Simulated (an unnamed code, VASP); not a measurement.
# CaIrO3: VASP beside the unnamed code

Wanted: the spread between two codes on one cell, functional and k mesh.

Program: the unnamed code. Level of theory: plane waves, with VASP 6.6.1 beside it; single point at PBE, DFT+U. Results are calculated unless marked as measured.

### Step 1. The starting structure

The structure is orthorhombic, space group Cmcm (No. 63). The conventional cell has a = 3.147 Å, b = 9.869 Å, c = 7.302 Å, α = 90.00°, β = 90.00°, γ = 90.00°. Nearest to Ca lie 8 O at 2.33 to 2.51 Å. Nearest to Ir lie 6 O at 1.97 to 2.05 Å. O has 2 Ir at 1.97 Å and 2 Ca at 2.33 Å nearest. O has 2 Ir at 2.05 Å and 3 Ca at 2.46 to 2.51 Å nearest. Farther neighbours and most contacts between anions are not listed.

As a file:

```cif
data_structure
_symmetry_space_group_name_H-M 'P 1'
_symmetry_Int_Tables_number 1
_cell_length_a 5.1792
_cell_length_b 5.1792
_cell_length_c 7.3019
_cell_angle_alpha 90.000
_cell_angle_beta 90.000
_cell_angle_gamma 144.632
_cell_volume 113.38
loop_
_atom_site_label
_atom_site_type_symbol
_atom_site_fract_x
_atom_site_fract_y
_atom_site_fract_z
_atom_site_occupancy
Ca1 Ca 0.24980 0.75020 0.25000 1
Ca2 Ca 0.75020 0.24980 0.75000 1
Ir3 Ir 0.00000 0.00000 0.00000 1
Ir4 Ir 0.00000 0.00000 0.50000 1
O5 O 0.92440 0.07560 0.25000 1
O6 O 0.07560 0.92440 0.75000 1
O7 O 0.62760 0.37240 0.44950 1
O8 O 0.37240 0.62760 0.94950 1
O9 O 0.37240 0.62760 0.55050 1
O10 O 0.62760 0.37240 0.05050 1
```

### Step 2. The unnamed code: single point, PBE, DFT+U

The unnamed code runs on its default PAW (the set named soft_2) files.

A single point gives forces, pressure and levels at one fixed geometry, so differences don't come from the geometry; what else differs is listed under the comparison.

input.yaml reads:

```yaml
crystal:
  lattice:
    - [1.5733, -4.9345, 0.0]
    - [1.5733, 4.9345, 0.0]
    - [0.0, 0.0, 7.3019]
  atoms:
    - { symbol: Ca, position: [0.2498, 0.7502, 0.25] }
    - { symbol: Ca, position: [0.7502, 0.2498, 0.75] }
    - { symbol: Ir, position: [0.0, 0.0, 0.0], spin: 1.0 }
    - { symbol: Ir, position: [0.0, 0.0, 0.5], spin: 1.0 }
    - { symbol: O, position: [0.9244, 0.0756, 0.25] }
    - { symbol: O, position: [0.0756, 0.9244, 0.75] }
    - { symbol: O, position: [0.6276, 0.3724, 0.4495] }
    - { symbol: O, position: [0.3724, 0.6276, 0.9495] }
    - { symbol: O, position: [0.3724, 0.6276, 0.5505] }
    - { symbol: O, position: [0.6276, 0.3724, 0.0505] }
hamiltonian:
  xc: pbe
  pseudopotentials: { kind: paw }
  hubbard: { sites: [{ species: Ir, l: d, u_eff: 2.0 }] }
magnetization:
  spin_polarized: true
kpoints:
  mp_grid: { grid: [8, 8, 4] }
scf:
  occupations: { method: fermi_dirac, width: 0.02 }
  n_extra_bands: 9
output:
  forces: true
  stress: true
  eigenvalues: true
```

Started as:

```console
> dft run input.yaml --threads 8 --pin off --max-ram 18432MiB --backend cpu --events-out ev --progress --plain --runs-dir out
```

Numbers of over 12 decimals in the logs are rounded to 6 here.

What it wrote:

```text
Warning: the band count 54 (scf.n_extra_bands) hosts the net moment |M| = 2.0000 μB (N_el = 90) but caps the reachable moment at 2·n_bands − N_el = 18.0000 μB, below the 56 bands that the automatic rule leaves for it — a moment growing past the seed, or the majority channel's smearing tail, pins there with fewer empty majority states than that count leaves; raise or omit scf.n_extra_bands unless the cap is intended
Ca: projections on atomic orbitals take those of the free atom [Ne] 3s2 3p6 4s2, of charge +0.00 (hamiltonian.pseudopotentials.projection_atoms); the dataset's partial waves leave at most 2.9e-7 of an orbital's norm unspanned inside its sphere
Ir: projections on atomic orbitals take those of the free atom [Kr 4d10 4f14] 5s2 5p6 5d7 6s2, of charge +0.00 (hamiltonian.pseudopotentials.projection_atoms); the dataset's partial waves leave at most 8.4e-5 of an orbital's norm unspanned inside its sphere
O: projections on atomic orbitals take those of the free atom [He] 2s2 2p4, of charge +0.00 (hamiltonian.pseudopotentials.projection_atoms); the dataset's partial waves leave at most 1.9e-8 of an orbital's norm unspanned inside its sphere
scf.n_extra_bands = 9 over 45 filled bands (N_el = 90.0): the run solves 54 bands
Engine: dft, aarch64-unknown-linux-gnu
Pseudopotentials: kind: paw
Pseudopotential: Ca, paw, valence charge 10, recommended cutoff 420 eV (normal), Ca.paw
Pseudopotential: Ir, paw, valence charge 17, recommended cutoff 420 eV (normal), Ir.paw
Pseudopotential: O, paw, valence charge 6, recommended cutoff 420 eV (normal), O.paw
Functional definition: PBE
  parameter kappa = 0.804
  parameter beta = 0.066725
  exchange = pbe_x(kappa = kappa, mu = beta*pi^2/3)
  correlation = pbe_c(beta = beta)
Crystal: 10 atoms, lattice volume = 113.376 Å³
Basis set: ecut = 420 eV, 2201 PW (Γ), exchange–correlation on 72×72×100 points (8 copies of the dense FFT grid, shifted against one another)
Bands: 54, of which v1, the nominal top of the filled ones, is band 45 counted from 1 (44 counted from 0)
Symmetry: 8 space group operations
Space group: Cmcm (ITA 63), of the structure as read, at distance tolerance 4.8e-5 Å
Magnetic group: BNS 63.457 (UNI 555), of the structure as read, at distance tolerance 4.8e-5 Å
k-points: 63 of 256
Non-local potential: Ca, projectors of the file, l = 0: 3, l = 1: 2, l = 2: 2
Non-local potential: Ir, projectors of the file, l = 0: 3, l = 1: 2, l = 2: 2, l = 3: 1
Non-local potential: O, projectors of the file, l = 0: 2, l = 1: 2, l = 2: 1
PAW form: soft (Blöchl's): semilocal exchange-correlation on the pseudo side does not see the compensation charge
PAW one-centre angular grid: Ca, 110 points (default); XC on 64 Gauss nodes
PAW one-centre angular grid: Ir, 590 points (default); XC on 64 Gauss nodes
PAW one-centre angular grid: O, 110 points (default); XC on 64 Gauss nodes
Initial density: superposition of atomic densities (chi_scale 0.1, normalization cell, long waves kept (reshape's long-wave potential 0.04 eV rms))
Starting moments: Σ|m| = 2 μB on 2 of 10 sites
Initial wavefunctions: pseudopotential atomic-orbital guess
Functional: x = pbe(κ = 0.804, μ = 0.219515), c = pbe(β = 0.066725)
SCF iter   1: F=—  HF=-30911.228266 eV  |F-HF|=—  |Δ(HF+E_count)|=         —  Δρ=5.65e-2 (↑5.65e-2 ↓5.17e-2)  dr2=1.75e1  dr2_m=3.64e-1  M=1.296 μB ∫|m|=1.443 μB  β_m=0.30  ethr=3.10e-3  ⟨swp⟩=10.1  Hψ=32422  notcnv=0
preconditioner: auto → Kerker (q_TF=auto, 2.625 Å⁻¹)  [metal: Δε(μ)=0.001 eV  Ē_g=12.468 eV  σ=0.020 eV  W_gap=0.01  n_scr=30 (ndim 8)  ℏωp=29.2 eV  f_vac=0.000  D(μ)=6.16/eV (n_scr^D=62)]
spin=Collinear: Kerker preconditioning applied to the charge; magnetization (m = ρ↑ − ρ↓) channel mixes plain (no charge-response kernel on spin).
SCF iter   2: F=—  HF=-30909.677398 eV  |F-HF|=—  |Δ(HF+E_count)|=    1.55e0  Δρ=3.97e-2 (↑3.97e-2 ↓3.60e-2)  dr2=8.74e0  dr2_m=2.08e-1  M=1.365 μB ∫|m|=1.468 μB  β_m=0.30  ethr=3.10e-3  ⟨swp⟩=3.4  Hψ=13219  notcnv=0  defer=401
SCF iter   3: F=—  HF=-30907.918721 eV  |F-HF|=—  |Δ(HF+E_count)|=    1.76e0  Δρ=1.70e-2 (↑1.70e-2 ↓1.48e-2)  dr2=1.22e0  dr2_m=1.22e-1  M=1.575 μB ∫|m|=1.642 μB  β_m=0.30  ethr=3.10e-3  ⟨swp⟩=3.9  Hψ=20018  notcnv=0  defer=417
SCF iter   4: F=—  HF=-30907.785794 eV  |F-HF|=—  |Δ(HF+E_count)|=   1.33e-1  Δρ=1.26e-2 (↑1.21e-2 ↓1.26e-2)  dr2=3.07e-1  dr2_m=7.82e-2  M=1.645 μB ∫|m|=1.697 μB  β_m=0.30  ethr=1.36e-3  ⟨swp⟩=3.3  Hψ=11024  notcnv=0  defer=423
SCF iter   5: F=—  HF=-30907.794677 eV  |F-HF|=—  |Δ(HF+E_count)|=   8.88e-3  Δρ=7.85e-3 (↑7.03e-3 ↓7.85e-3)  dr2=3.99e-2  dr2_m=4.72e-2  M=1.661 μB ∫|m|=1.707 μB  β_m=0.30  ethr=3.41e-4  ⟨swp⟩=2.8  Hψ=12367  notcnv=0  defer=439
SCF iter   6: F=—  HF=-30907.843109 eV  |F-HF|=—  |Δ(HF+E_count)|=   4.84e-2  Δρ=5.71e-3 (↑5.71e-3 ↓5.65e-3)  dr2=1.76e-2  dr2_m=2.90e-2  M=1.701 μB ∫|m|=1.741 μB  β_m=1.00  ethr=4.43e-5  ⟨swp⟩=2.4  Hψ=8483  notcnv=0  defer=448
SCF iter   7: F=—  HF=-30907.877286 eV  |F-HF|=—  |Δ(HF+E_count)|=   3.42e-2  Δρ=2.19e-3 (↑2.19e-3 ↓1.86e-3)  dr2=3.73e-3  dr2_m=3.25e-3  M=1.799 μB ∫|m|=1.838 μB  β_m=1.00  ethr=1.95e-5  ⟨swp⟩=2.8  Hψ=12609  notcnv=0  defer=452
SCF iter   8: F=—  HF=-30907.891796 eV  |F-HF|=—  |Δ(HF+E_count)|=   1.45e-2  Δρ=1.38e-3 (↑1.38e-3 ↓1.23e-3)  dr2=1.29e-3  dr2_m=1.35e-3  M=1.855 μB ∫|m|=1.894 μB  β_m=1.00  ethr=4.14e-6  ⟨swp⟩=2.1  Hψ=11957  notcnv=0  defer=452
SCF iter   9: F=—  HF=-30907.900634 eV  |F-HF|=—  |Δ(HF+E_count)|=   8.84e-3  Δρ=9.51e-4 (↑9.26e-4 ↓9.51e-4)  dr2=6.93e-4  dr2_m=7.55e-4  M=1.899 μB ∫|m|=1.938 μB  β_m=1.00  ethr=1.44e-6  ⟨swp⟩=2.0  Hψ=11197  notcnv=0  defer=452
SCF iter  10: F=—  HF=-30907.906128 eV  |F-HF|=—  |Δ(HF+E_count)|=   5.49e-3  Δρ=7.62e-4 (↑7.62e-4 ↓6.71e-4)  dr2=2.30e-4  dr2_m=4.71e-4  M=1.937 μB ∫|m|=1.977 μB  β_m=1.00  ethr=7.70e-7  ⟨swp⟩=2.1  Hψ=10641  notcnv=0  defer=452
[...]
SCF iter  12: F=—  HF=-30907.912376 eV  |F-HF|=—  |Δ(HF+E_count)|=   2.56e-3  Δρ=5.69e-4 (↑3.23e-4 ↓5.69e-4)  dr2=2.43e-4  dr2_m=1.75e-4  M=1.986 μB ∫|m|=2.027 μB  β_m=1.00  ethr=2.56e-7  ⟨swp⟩=2.0  Hψ=11815  notcnv=0  defer=452
SCF iter  13: F=—  HF=-30907.914040 eV  |F-HF|=—  |Δ(HF+E_count)|=   1.66e-3  Δρ=3.12e-4 (↑3.12e-4 ↓2.24e-4)  dr2=1.48e-4  dr2_m=3.19e-5  M=1.994 μB ∫|m|=2.036 μB  β_m=0.30  ethr=2.56e-7  ⟨swp⟩=2.0  Hψ=11895  notcnv=0  defer=449
Mixer restart at iter 13: flushing history
spin-set hold released at iteration 13 (site moments contracting): the magnetisation degrees of freedom join the quasi-Newton model from the next iteration; the mixer history was flushed
SCF iter  14: F=—  HF=-30907.915079 eV  |F-HF|=—  |Δ(HF+E_count)|=   1.04e-3  Δρ=2.55e-4 (↑2.45e-4 ↓2.55e-4)  dr2=1.20e-5  dr2_m=5.85e-5  M=1.996 μB ∫|m|=2.038 μB  β_m=0.65  ethr=1.64e-7  ⟨swp⟩=2.1  Hψ=9177  notcnv=0  defer=449
SCF iter  15: F=—  HF=-30907.916564 eV  |F-HF|=—  |Δ(HF+E_count)|=   1.49e-3  Δρ=3.53e-4 (↑1.71e-4 ↓3.53e-4)  dr2=7.62e-5  dr2_m=4.10e-5  M=1.999 μB ∫|m|=2.041 μB  β_m=0.79  ethr=1.33e-8  ⟨swp⟩=3.0  Hψ=14119  notcnv=0  defer=449
SCF iter  16: F=—  HF=-30907.916703 eV  |F-HF|=—  |Δ(HF+E_count)|=   1.39e-4  Δρ=2.57e-4 (↑5.14e-5 ↓2.57e-4)  dr2=7.80e-5  dr2_m=1.41e-5  M=1.999 μB ∫|m|=2.042 μB  β_m=0.89  ethr=1.33e-8  ⟨swp⟩=2.4  Hψ=12250  notcnv=0  defer=448
SCF iter  17: F=—  HF=-30907.916709 eV  |F-HF|=—  |Δ(HF+E_count)|=   6.58e-6  Δρ=4.12e-5 (↑2.04e-5 ↓4.12e-5)  dr2=4.37e-6  dr2_m=3.60e-7  M=1.999 μB ∫|m|=2.042 μB  β_m=0.95  ethr=1.33e-8  ⟨swp⟩=2.1  Hψ=12091  notcnv=0  defer=448
SCF iter  18: F=—  HF=-30907.916709 eV  |F-HF|=—  |Δ(HF+E_count)|=   2.00e-7  Δρ=1.99e-5 (↑1.99e-5 ↓1.59e-5)  dr2=1.91e-6  dr2_m=1.19e-8  M=1.999 μB ∫|m|=2.042 μB  β_m=0.89  ethr=4.85e-9  ⟨swp⟩=2.0  Hψ=9987  notcnv=0  defer=448
SCF iter  19: F=—  HF=-30907.916709 eV  |F-HF|=—  |Δ(HF+E_count)|=   3.07e-7  Δρ=1.12e-5 (↑6.61e-6 ↓1.12e-5)  dr2=4.20e-7  dr2_m=1.58e-8  M=1.999 μB ∫|m|=2.042 μB  β_m=0.90  ethr=2.12e-9  ⟨swp⟩=2.0  Hψ=9940  notcnv=0  defer=448
SCF iter  20: F=-30907.916709 eV  HF=-30907.916709 eV  |F-HF|=9.08e-9  |Δ(HF+E_count)|=   3.48e-8  Δρ=2.27e-6 (↑1.78e-6 ↓2.27e-6)  dr2=3.60e-8  dr2_m=8.79e-10  M=1.999 μB ∫|m|=2.042 μB  ethr=1.11e-10  ⟨swp⟩=11.8  Hψ=32119  notcnv=0
SCF 1 converged in 20 iterations: F = -30907.916709 eV  dr2 = 3.60e-8
  greatest PAW one-centre occupation: 1.000 electrons in one spin orbital (limit 2), on the Ir atom at site 3 (counted from 0), in its partial waves of l = 0
SCF converged after 20 iterations
Magnetization: 1.9995 μB (45.9997 up, 44.0003 down)
Absolute magnetization: 2.0440 μB (∫|ρ↑−ρ↓|, with the PAW one-centre terms)
Spin contamination: 0.0025 ħ² per cell (⟨S²⟩ above its minimum at these occupations)
Per-site moments (μB) at R_I (Å): [(0.00559259, 0.962500), (0.00559259, 0.962500), (0.423436, 0.813475), (0.423436, 0.813475), (0.168263, 0.813475), (0.168263, 0.813475), (0.089893, 0.845076), (0.089893, 0.845076), (0.089893, 0.845076), (0.089893, 0.845076)]
Free energy (F): -30907.916709 eV
Harris-Foulkes:  -30907.916709 eV  (|F-HF|=9.08e-9)
Internal energy: -30907.912923 eV  (E = F + TS)
E sigma→0 (E₀):  -30907.914816 eV
Entropy (-TS):   -0.003786 eV (-0.379 meV/atom)
Fermi energy:    12.585773 eV
--- Per-component energies (eV) ---
  E_band       = -632.937933
  E_kinetic    = 2856.243071
  E_local      = -6381.210654  (includes V_loc(G=0)·N_el)
  E_nonlocal   = 562.483923
  E_hartree    = 2325.934154
  E_xc         = -1253.424779
  E_vxc        = -1508.018908  (∫ρ·V_xc dr)
  E_hubbard    = 2.834753  (on-site DFT+U / exact-exchange correction)
  E_vhub       = -8.587728  (the Hubbard potential's part of the band-sum identity)
  E_paw        = -21111.383598  (= ΣΔE_a)
  E_vpaw       = -805.733233  (= ΣTr[D̂ρ^β])
  E_aug_tail   = 0.014916  (compensation charges beyond the density's cutoff)
  E_ewald      = -7909.404709
  E_smearing   = -0.003786  (= −TS)
  E_closure    = -0.000000  (closes the sum)
  Σ components = -30907.916709   (vs F -30907.916709, Δ=0.00e0)
--- Forces (eV/Å), atoms counted from 1 ---
  atom   1  Ca     0.00000000     0.02017544     0.00000000
  atom   2  Ca     0.00000000    -0.02017544     0.00000000
  atom   3  Ir     0.00000000    -0.00000000    -0.00000000
  atom   4  Ir     0.00000000     0.00000000     0.00000000
  atom   5  O      0.00000000     0.38387492     0.00000000
  atom   6  O      0.00000000    -0.38387492     0.00000000
  atom   7  O      0.00000000     0.05403250    -0.00685924
  atom   8  O     -0.00000000    -0.05403250    -0.00685924
  atom   9  O     -0.00000000    -0.05403250     0.00685924
  atom  10  O      0.00000000     0.05403250     0.00685924
  max |Σ_I F_I| component: 4.44e-31 eV/Å
--- Stress (GPa, compression-positive) ---
        5.983284       0.000000       0.000000
        0.000000       2.795805       0.000000
        0.000000       0.000000       5.720677
  P = ⅓ Tr σ = 4.8333 GPa (48.333 kbar)
--- Band table (eV; the first three rows and the last of 126) ---
  k-point 0 ↑: bands = [... 41 lower, 10.6015, 10.7815, 12.0788, 12.0791, 12.3419, 15.4058, 15.7933, 16.1018, ... 5 higher]
  k-point 1 ↑: bands = [... 41 lower, 10.6987, 10.8097, 12.1057, 12.1273, 12.2747, 15.4707, 15.8361, 16.0540, ... 5 higher]
  k-point 2 ↑: bands = [... 41 lower, 10.7767, 11.4834, 11.4834, 12.2893, 12.2893, 15.7973, 15.7973, 15.9426, ... 5 higher]
  k-point 62 ↓: bands = [... 41 lower, 10.7526, 12.5881, 12.5881, 12.7775, 12.7775, 16.2002, 16.2002, 16.5064, ... 5 higher]
Occupation matrices written to <dir>
```

Run time: 27 s. Hardware: 8 threads of Arm Neoverse N1, shared host; peak memory 1.1 GiB.

Reading the cycles: dr2 is the Hartree energy of the density residual (eV), the measure of convergence; HF is the Harris–Foulkes estimate of the energy, which meets the free energy F at convergence.

The run ends at a pressure of 4.83 GPa, with forces up to 0.38 eV/Å.

[end of part 1 of 2]

[Lines on the potential files, build, host, timing and source positions are cut from VASP's logs without a mark.]

[Logs are printed without paths, hosts, clocks, repeated set-up lines and the standing remarks that a program may print on its own settings, such as how far it seeks lower states.]

[Hosts, paths, dates, database ids (printed as entryN), source tags and the programs' standing remarks are cut or masked in the printed files.]
